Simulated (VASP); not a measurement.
# What goes wrong when the modes of EuTiO3 are computed with a bad input, part 2 of 3

Some phonon runs on EuTiO3 get a fault in the input on purpose. Which of them show, and how? The starting structure is a measured crystal structure from the Crystallography Open Database.

VASP 6.6.1.

### 2. Reference modes (continued)

Level of this step: LDA, DFT+U (Eu f 6 eV, Ti d 4 eV), spin-polarised from a ferromagnetic start; plane waves and PAW (Eu, Ti_sv, O) (VASP).

Parts of OUTCAR (step 2):

```text
ion  position               nearest neighbor table
   1  0.000  0.000  0.000-   3 2.75   4 2.75   5 2.75   3 2.75   4 2.75   4 2.75   5 2.75   4 2.75
                             3 2.75   5 2.75   3 2.75   5 2.75
   2  0.500  0.500  0.500-   3 1.94   4 1.94   5 1.94   5 1.94   3 1.94   4 1.94
   3  0.500  0.000  0.500-   2 1.94   2 1.94   1 2.75   1 2.75   1 2.75   1 2.75
   4  0.000  0.500  0.500-   2 1.94   2 1.94   1 2.75   1 2.75   1 2.75   1 2.75
   5  0.500  0.500  0.000-   2 1.94   2 1.94   1 2.75   1 2.75   1 2.75   1 2.75

  LATTYP: Found a simple cubic cell.
 ALAT       =     3.8830152061

 Subroutine GETGRP returns: Found 48 space group operations
 (whereof 48 operations were pure point group operations)

The static configuration has the point symmetry O_h .

 Found     20 irreducible k-points:

   k-points           NKPTS =     20   k-points in BZ     NKDIM =     20   number of bands    NBANDS=     37

   dimension x,y,z NGX =    30 NGY =   30 NGZ =   30
   dimension x,y,z NGXF=    60 NGYF=   60 NGZF=   60

   ENCUT  =  520.0 eV  38.22 Ry    6.18 a.u.   7.22  7.22  7.22*2*pi/ulx,y,z

   NELECT =      47.0000    total number of electrons

 k-points in reciprocal lattice and weights: Automatic mesh
   0.00000000  0.00000000  0.00000000       0.005
   0.16666667  0.00000000  0.00000000       0.028
   0.33333333  0.00000000  0.00000000       0.028
   0.50000000  0.00000000  0.00000000       0.014
   0.16666667  0.16666667  0.00000000       0.056
   0.33333333  0.16666667  0.00000000       0.111
   0.50000000  0.16666667  0.00000000       0.056
   0.33333333  0.33333333  0.00000000       0.056
   0.50000000  0.33333333  0.00000000       0.056
[...]
0.50000000  0.50000000  0.33333333       0.028
   0.50000000  0.50000000  0.50000000       0.005

atom =   1  type =  1  l = 3

 onsite density matrix

spin component  1

  0.9797 -0.0000 -0.0029  0.0000  0.0000 -0.0000 -0.0000
 -0.0000  0.9399 -0.0000 -0.0000 -0.0000 -0.0000 -0.0000
 -0.0029 -0.0000  0.9812 -0.0000 -0.0000  0.0000  0.0000
  0.0000 -0.0000 -0.0000  0.9774 -0.0000  0.0000 -0.0000
  0.0000 -0.0000 -0.0000 -0.0000  0.9812 -0.0000  0.0029
 -0.0000 -0.0000  0.0000  0.0000 -0.0000  0.9835 -0.0000
 -0.0000 -0.0000  0.0000 -0.0000  0.0029 -0.0000  0.9797

spin component  2

  0.0024  0.0000 -0.0015  0.0000 -0.0000  0.0000  0.0000
  0.0000  0.0015  0.0000  0.0000 -0.0000  0.0000  0.0000
 -0.0015  0.0000  0.0032  0.0000  0.0000 -0.0000  0.0000
  0.0000  0.0000  0.0000  0.0013 -0.0000  0.0000 -0.0000
 -0.0000 -0.0000  0.0000 -0.0000  0.0032  0.0000  0.0015
  0.0000  0.0000 -0.0000  0.0000  0.0000  0.0043  0.0000
  0.0000  0.0000  0.0000 -0.0000  0.0015  0.0000  0.0024

 occupancies and eigenvectors

  o =  0.0013  v =  0.0000  0.0000  0.0000  0.0000  0.0000  0.0000  0.0000  0.0000  0.0000  0.0000 -1.0000  0.0000  0.0001 -0.0000      0.0000  0.0000  0.0000  0.0000  0.0000  0.0000  0.0000  0.0000  0.0000  0.0000  0.0000  0.0000  0.0000  0.0000
  o =  0.0013  v =  0.0000  0.0000  0.0000  0.0000  0.0000  0.0000  0.0000  0.0000  0.0000  0.0000  0.0001  0.6124 -0.0000 -0.7905      0.0000  0.0000  0.0000  0.0000  0.0000  0.0000  0.0000  0.0000  0.0000  0.0000  0.0000  0.0000  0.0000  0.0000
  o =  0.0013  v =  0.0000  0.0000  0.0000  0.0000  0.0000  0.0000  0.0000 -0.7906 -0.0000 -0.6124 -0.0000  0.0000  0.0000 -0.0000      0.0000  0.0000  0.0000  0.0000  0.0000  0.0000  0.0000  0.0000  0.0000  0.0000  0.0000  0.0000  0.0000  0.0000
  o =  0.0015  v =  0.0000  0.0000  0.0000  0.0000  0.0000  0.0000  0.0000  0.0000 -1.0000  0.0000 -0.0000  0.0000  0.0000 -0.0000      0.0000  0.0000  0.0000  0.0000  0.0000  0.0000  0.0000  0.0000  0.0000  0.0000  0.0000  0.0000  0.0000  0.0000
  o =  0.0043  v =  0.0000  0.0000  0.0000  0.0000  0.0000  0.0000  0.0000 -0.0000  0.0000  0.0000  0.0001 -0.0000  1.0000 -0.0000      0.0000  0.0000  0.0000  0.0000  0.0000  0.0000  0.0000  0.0000  0.0000  0.0000  0.0000  0.0000  0.0000  0.0000
  o =  0.0043  v =  0.0000  0.0000  0.0000  0.0000  0.0000  0.0000  0.0000  0.0000 -0.0000 -0.0000  0.0000  0.7905  0.0000  0.6124      0.0000  0.0000  0.0000  0.0000  0.0000  0.0000  0.0000  0.0000  0.0000  0.0000  0.0000  0.0000  0.0000  0.0000
  o =  0.0043  v =  0.0000  0.0000  0.0000  0.0000  0.0000  0.0000  0.0000 -0.6124 -0.0000  0.7906 -0.0000  0.0000 -0.0000  0.0000      0.0000  0.0000  0.0000  0.0000  0.0000  0.0000  0.0000  0.0000  0.0000  0.0000  0.0000  0.0000  0.0000  0.0000
  o =  0.9399  v =  0.0000  1.0000  0.0000 -0.0000  0.0000  0.0000  0.0000  0.0000  0.0000  0.0000  0.0000  0.0000  0.0000  0.0000      0.0000  0.0000  0.0000  0.0000  0.0000  0.0000  0.0000  0.0000  0.0000  0.0000  0.0000  0.0000  0.0000  0.0000
  o =  0.9774  v = -0.0000  0.0000 -0.0000  1.0000  0.0042 -0.0011 -0.0054  0.0000  0.0000  0.0000  0.0000  0.0000  0.0000  0.0000      0.0000  0.0000  0.0000  0.0000  0.0000  0.0000  0.0000  0.0000  0.0000  0.0000  0.0000  0.0000  0.0000  0.0000
  o =  0.9774  v =  0.0000  0.0000  0.0000  0.0068 -0.6132 -0.0000  0.7899  0.0000  0.0000  0.0000  0.0000  0.0000  0.0000  0.0000      0.0000  0.0000  0.0000  0.0000  0.0000  0.0000  0.0000  0.0000  0.0000  0.0000  0.0000  0.0000  0.0000  0.0000
  o =  0.9774  v =  0.7906 -0.0000  0.6124  0.0000  0.0000 -0.0000 -0.0000  0.0000  0.0000  0.0000  0.0000  0.0000  0.0000  0.0000      0.0000  0.0000  0.0000  0.0000  0.0000  0.0000  0.0000  0.0000  0.0000  0.0000  0.0000  0.0000  0.0000  0.0000
  o =  0.9835  v =  0.0000 -0.0000 -0.0000  0.0011 -0.0018  1.0000 -0.0014  0.0000  0.0000  0.0000  0.0000  0.0000  0.0000  0.0000      0.0000  0.0000  0.0000  0.0000  0.0000  0.0000  0.0000  0.0000  0.0000  0.0000  0.0000  0.0000  0.0000  0.0000
  o =  0.9835  v = -0.0000 -0.0000  0.0000  0.0000  0.7899  0.0022  0.6133  0.0000  0.0000  0.0000  0.0000  0.0000  0.0000  0.0000      0.0000  0.0000  0.0000  0.0000  0.0000  0.0000  0.0000  0.0000  0.0000  0.0000  0.0000  0.0000  0.0000  0.0000
  o =  0.9835  v = -0.6124 -0.0000  0.7906  0.0000 -0.0000  0.0000 -0.0000  0.0000  0.0000  0.0000  0.0000  0.0000  0.0000  0.0000      0.0000  0.0000  0.0000  0.0000  0.0000  0.0000  0.0000  0.0000  0.0000  0.0000  0.0000  0.0000  0.0000  0.0000

atom =   2  type =  2  l = 2

 onsite density matrix

spin component  1

  0.1195  0.0000  0.0000 -0.0000 -0.0000
  0.0000  0.1195 -0.0000 -0.0000 -0.0000
  0.0000 -0.0000  0.2599 -0.0000  0.0001
 -0.0000 -0.0000 -0.0000  0.1194  0.0000
 -0.0000 -0.0000  0.0001  0.0000  0.2600

spin component  2

  0.1049  0.0000 -0.0000 -0.0000 -0.0000
  0.0000  0.1049 -0.0000 -0.0000 -0.0000
 -0.0000 -0.0000  0.2580 -0.0000  0.0001
 -0.0000 -0.0000 -0.0000  0.1048  0.0000
 -0.0000 -0.0000  0.0001  0.0000  0.2581

[...]
1.941508  0.000000  1.941508     0.004700    0.907200    0.000000
      0.000000  1.941508  1.941508    -0.016291   -0.261740   -0.000000
      1.941508  1.941508  0.000000     0.004700   -0.261740    0.000000

   4 f  =    7.756483 THz    48.735418 2PiTHz  258.728414 cm-1    32.078221 meV
             X         Y         Z           dx          dy          dz
      0.000000  0.000000  0.000000     0.006669   -0.000443    0.172526
      1.941508  1.941508  1.941508    -0.031053    0.002064   -0.803397
      1.941508  0.000000  1.941508     0.015461   -0.000147    0.400004
      0.000000  1.941508  1.941508     0.002215   -0.001028    0.400004
      1.941508  1.941508  0.000000     0.015461   -0.001028    0.057293

   5 f  =    7.756483 THz    48.735418 2PiTHz  258.728414 cm-1    32.078221 meV
             X         Y         Z           dx          dy          dz
      0.000000  0.000000  0.000000     0.163723   -0.054431   -0.006468
      1.941508  1.941508  1.941508    -0.762406    0.253467    0.030120
      1.941508  0.000000  1.941508     0.379595   -0.018075   -0.014997
      0.000000  1.941508  1.941508     0.054369   -0.126199   -0.014997
      1.941508  1.941508  0.000000     0.379595   -0.126199   -0.002148

   6 f  =    7.756483 THz    48.735418 2PiTHz  258.728414 cm-1    32.078221 meV
             X         Y         Z           dx          dy          dz
      0.000000  0.000000  0.000000     0.054407    0.163850   -0.001682
      1.941508  1.941508  1.941508    -0.253354   -0.762998    0.007832
      1.941508  0.000000  1.941508     0.126143    0.054412   -0.003900
      0.000000  1.941508  1.941508     0.018067    0.379890   -0.003900
      1.941508  1.941508  0.000000     0.126143    0.379890   -0.000559

   7 f  =    6.444457 THz    40.491718 2PiTHz  214.963950 cm-1    26.652121 meV
             X         Y         Z           dx          dy          dz
      0.000000  0.000000  0.000000     0.000000    0.000000    0.000000
      1.941508  1.941508  1.941508     0.000000   -0.000000    0.000000
      1.941508  0.000000  1.941508    -0.533935   -0.000000    0.397703
      0.000000  1.941508  1.941508     0.000000    0.238214   -0.397703
      1.941508  1.941508  0.000000     0.533935   -0.238214    0.000000

   8 f  =    6.444457 THz    40.491718 2PiTHz  214.963950 cm-1    26.652121 meV
             X         Y         Z           dx          dy          dz
      0.000000  0.000000  0.000000    -0.000000   -0.000000    0.000000
      1.941508  1.941508  1.941508     0.000000    0.000000   -0.000000
      1.941508  0.000000  1.941508     0.422229    0.000000    0.567205
      0.000000  1.941508  1.941508     0.000000   -0.000571   -0.567205
      1.941508  1.941508  0.000000    -0.422229    0.000571   -0.000000

   9 f  =    6.444457 THz    40.491718 2PiTHz  214.963950 cm-1    26.652121 meV
             X         Y         Z           dx          dy          dz
      0.000000  0.000000  0.000000     0.000000   -0.000000   -0.000000
      1.941508  1.941508  1.941508    -0.000000    0.000000   -0.000000
      1.941508  0.000000  1.941508    -0.191404    0.000000    0.141811
      0.000000  1.941508  1.941508     0.000000   -0.665773   -0.141811
      1.941508  1.941508  0.000000     0.191404    0.665773   -0.000000

  10 f  =    2.791127 THz    17.537166 2PiTHz   93.101965 cm-1    11.543167 meV
             X         Y         Z           dx          dy          dz
      0.000000  0.000000  0.000000    -0.588849   -0.063487   -0.000004
      1.941508  1.941508  1.941508     0.348713    0.037597    0.000002
      1.941508  0.000000  1.941508     0.453564    0.035551    0.000003
      0.000000  1.941508  1.941508     0.329736    0.048901    0.000003
      1.941508  1.941508  0.000000     0.453564    0.048901    0.000002

  11 f  =    2.791127 THz    17.537166 2PiTHz   93.101965 cm-1    11.543167 meV
             X         Y         Z           dx          dy          dz
      0.000000  0.000000  0.000000    -0.002412    0.022406   -0.591832
      1.941508  1.941508  1.941508     0.001428   -0.013269    0.350480
      1.941508  0.000000  1.941508     0.001858   -0.012547    0.455862
      0.000000  1.941508  1.941508     0.001350   -0.017258    0.455862
      1.941508  1.941508  0.000000     0.001858   -0.017258    0.331407

  12 f  =    2.791127 THz    17.537166 2PiTHz   93.101965 cm-1    11.543167 meV
             X         Y         Z           dx          dy          dz
      0.000000  0.000000  0.000000     0.063442   -0.588422   -0.022536
      1.941508  1.941508  1.941508    -0.037570    0.348460    0.013345
      1.941508  0.000000  1.941508    -0.048866    0.329497    0.017358
      0.000000  1.941508  1.941508    -0.035525    0.453235    0.017358
      1.941508  1.941508  0.000000    -0.048866    0.453235    0.012619

  13 f/i=    0.018195 THz     0.114322 2PiTHz    0.606920 cm-1     0.075248 meV
             X         Y         Z           dx          dy          dz
      0.000000  0.000000  0.000000    -0.212992   -0.757544    0.003440
      1.941508  1.941508  1.941508    -0.118312   -0.420799    0.001911
      1.941508  0.000000  1.941508    -0.067998   -0.242479    0.001098
      0.000000  1.941508  1.941508    -0.068176   -0.241848    0.001098
      1.941508  1.941508  0.000000    -0.067998   -0.241848    0.001101

  14 f/i=    0.018195 THz     0.114322 2PiTHz    0.606920 cm-1     0.075248 meV
             X         Y         Z           dx          dy          dz
      0.000000  0.000000  0.000000     0.757552   -0.212991    0.000619
      1.941508  1.941508  1.941508     0.420803   -0.118312    0.000344
      1.941508  0.000000  1.941508     0.241850   -0.068175    0.000198
      0.000000  1.941508  1.941508     0.242482   -0.067998    0.000198
      1.941508  1.941508  0.000000     0.241850   -0.067998    0.000198

  15 f/i=    0.018195 THz     0.114322 2PiTHz    0.606920 cm-1     0.075248 meV
             X         Y         Z           dx          dy          dz
      0.000000  0.000000  0.000000     0.000335    0.003479    0.786917
      1.941508  1.941508  1.941508     0.000186    0.001933    0.437115
      1.941508  0.000000  1.941508     0.000107    0.001114    0.251225
      0.000000  1.941508  1.941508     0.000107    0.001111    0.251225
      1.941508  1.941508  0.000000     0.000107    0.001111    0.251881

 ELASTIC MODULI CONTR FROM IONIC RELAXATION (kBar)
 Direction    XX          YY          ZZ          XY          YZ          ZX
 --------------------------------------------------------------------------------
 XX           0.0000      0.0000      0.0000      0.0000      0.0000      0.0000
 YY           0.0000      0.0000      0.0000      0.0000      0.0000      0.0000
 ZZ           0.0000      0.0000      0.0000      0.0000      0.0000      0.0000
 XY           0.0000      0.0000      0.0000      0.0000      0.0000      0.0000
 YZ           0.0000      0.0000      0.0000      0.0000      0.0000      0.0000
 ZX           0.0000      0.0000      0.0000      0.0000      0.0000      0.0000
 --------------------------------------------------------------------------------

 total charge
# of ion       s       p       d       f       tot
--------------------------------------------------
    1        2.012   5.732   0.247   6.832  14.823
    2        2.248   6.357   1.678   0.000  10.283
    3        1.551   3.488   0.000   0.000   5.039
    4        1.551   3.488   0.000   0.000   5.039
    5        1.551   3.488   0.000   0.000   5.039
--------------------------------------------------
tot          8.913  22.552   1.925   6.832  40.222

 magnetization (x)
# of ion       s       p       d       f       tot
--------------------------------------------------
    1       -0.012  -0.094   0.031   6.797   6.723
    2        0.000   0.001   0.047   0.000   0.048
    3       -0.001  -0.017   0.000   0.000  -0.018
    4       -0.001  -0.017   0.000   0.000  -0.018
    5       -0.001  -0.017   0.000   0.000  -0.018
--------------------------------------------------
tot         -0.013  -0.144   0.079   6.797   6.719

[... 6 further parts left out ...]
[key lines of the parts left out:]
E-fermi :   5.8547
```

The last energy, forces, stress and levels in OUTCAR belong to the last displaced cell, not to the cell of POSCAR. The PAW data sets were made with PBE, a small mismatch for LDA.

Reference: the zone-centre modes are T1u (3) 609.5, T1u (2) 258.7, T2u 215.0, T1u (1) 93.1 cm⁻¹.

### 3. Modes with a loose electronic threshold

A slip made on purpose: a loose electronic threshold. Against step 2 the input has EDIFF = 1E-04 (also changed: NELM).

INCAR

```
SYSTEM = EuTiO3
PREC = Accurate
ENCUT = 520
EDIFF = 1E-04
NELM = 60
ISMEAR = 0
SIGMA = 0.03
LREAL = .FALSE.
ALGO = Normal
GGA = CA
NBANDS = 37
ISPIN = 2
MAGMOM = 7 1 0 0 0
LDAU = .TRUE.
LDAUTYPE = 2
LDAUL = 3 2 -1
LDAUU = 6 4 0
LDAUJ = 0 0 0
LDAUPRINT = 1
LASPH = .TRUE.
LMAXMIX = 6
AMIX = 0.2
BMIX = 1E-04
AMIX_MAG = 0.8
BMIX_MAG = 1E-04
LORBIT = 11
LWAVE = .FALSE.
LCHARG = .FALSE.
KPAR = 8
IBRION = 6
NFREE = 2
POTIM = 0.015
NSW = 1
ISIF = 2
```

POSCAR

```
EuTiO3
1.0
    3.8830152061      0.0000000000      0.0000000000
    0.0000000000      3.8830152061      0.0000000000
    0.0000000000      0.0000000000      3.8830152061
Eu Ti O
1 1 3
Direct
    0.0000000000      0.0000000000      0.0000000000
    0.5000000000      0.5000000000      0.5000000000
    0.5000000000      0.0000000000      0.5000000000
    0.0000000000      0.5000000000      0.5000000000
    0.5000000000      0.5000000000      0.0000000000
```

KPOINTS

```
Automatic mesh
0
Gamma
6 6 6
0 0 0
```

The projector-augmented-wave data sets are Eu, Ti_sv and O (PBE family, release 64).

Launch:

```console
$ mpirun -np 8 vasp_std
```

The log of the run:

```text
[banner, memory and clock lines left out]
running    8 mpi-ranks, on    1 nodes
[...]
[... a notice as in an earlier step ...]

 [... a notice as in an earlier step ...]

 LDA part: xc-table for (Slater(with rela. corr.)+CA(PZ))
 , standard interpolation
 POSCAR, INCAR and KPOINTS ok, starting setup
[...]
entering main loop
       N       E                     dE             d eps       ncg     rms          rms(c)
[... 13 cycles as in an earlier step ...]
DAV:  14    -0.500648353029E+02    0.13010E-03   -0.26284E-04  3565   0.219E-01    0.123E+00
DAV:  15    -0.500638760716E+02    0.95923E-03   -0.26526E-03  4289   0.478E-01    0.240E-01
DAV:  16    -0.500638387794E+02    0.37292E-04   -0.52737E-04  3767   0.437E-01
   1 F= -.50063839E+02 E0= -.50063839E+02  d E =-.466400E-18  mag=     7.0000
[... from here on, the cycles between the ionic steps are left out ...]
   2 F= -.50063520E+02 E0= -.50063520E+02  d E =-.164367E-18  mag=     7.0000
   3 F= -.50063513E+02 E0= -.50063513E+02  d E =-.117530E-18  mag=     7.0000
   4 F= -.50062710E+02 E0= -.50062710E+02  d E =-.973368E-19  mag=     7.0000
   5 F= -.50062682E+02 E0= -.50062682E+02  d E =-.100715E-18  mag=     7.0000
   6 F= -.50063441E+02 E0= -.50063441E+02  d E =-.148035E-18  mag=     7.0000
   7 F= -.50063438E+02 E0= -.50063438E+02  d E =-.128722E-18  mag=     7.0000
   8 F= -.50061820E+02 E0= -.50061820E+02  d E =-.114770E-18  mag=     7.0000
   9 F= -.50061813E+02 E0= -.50061813E+02  d E =-.106871E-18  mag=     7.0000
 Finite differences progress:
  Degree of freedom:   4/  4
  Displacement:        2/  2
  Total:               8/  8
```

The job ended after 80 s (8 MPI ranks of Intel Xeon 6975P-C (Granite Rapids), shared host; peak memory 3.8 GiB; 8.4 min of CPU time).

Parts of OUTCAR (step 3):

```text
  Total       -0.0025183      0.0154862     -0.0025183      0.0000000     -0.0000000     -0.0000000
  in kB       -0.0689153      0.4237871     -0.0689153      0.0000000     -0.0000000     -0.0000000
  external PRESSURE =       0.0953188 kB  Pullay stress =       0.0000000 kB

 POSITION                                       TOTAL-FORCE (eV/Angst)
 -----------------------------------------------------------------------------------
      0.00000      0.00000      0.00000        -0.000000     -0.009918      0.000000
      1.94151      1.94151      1.94151        -0.000000     -0.103757      0.000000
      1.94151     -0.01500      1.94151         0.000000      0.274069      0.000000
      0.00000      1.94151      1.94151         0.000000     -0.080197      0.000000
      1.94151      1.94151      0.00000        -0.000000     -0.080197      0.000000
 -----------------------------------------------------------------------------------
    total drift:                               -0.004975     -0.001811     -0.000000

  FREE ENERGIE OF THE ION-ELECTRON SYSTEM (eV)
  ---------------------------------------------------
  free  energy   TOTEN  =       -50.0618132148 eV

  energy  without entropy=      -50.0618132148  energy(sigma->0) =      -50.06181321

[... 3 parts as in an earlier step ...]

[... 1 further part left out ...]
[key lines of the parts left out:]
E-fermi :   5.8559
```

The last energy, forces and stress in OUTCAR belong to the last displaced cell, not to that of POSCAR.

With a loose electronic threshold the modes are T1u (3) 615.8, T1u (2) 259.9, T2u 221.4, T1u (1) 100.8 cm⁻¹; the largest shift is +7.7 cm⁻¹, in T1u (1), from the reference.

(Continued in part 3 of 3.)

[Lines on the potential files, build, host, timing and source positions are cut from VASP's logs without a mark.]

[Logs are printed without paths, hosts, clocks, repeated set-up lines and the standing remarks that a program may print on its own settings, such as how far it seeks lower states.]

[Hosts, paths, dates, database ids (printed as entryN), source tags and the programs' standing remarks are cut or masked in the printed files.]
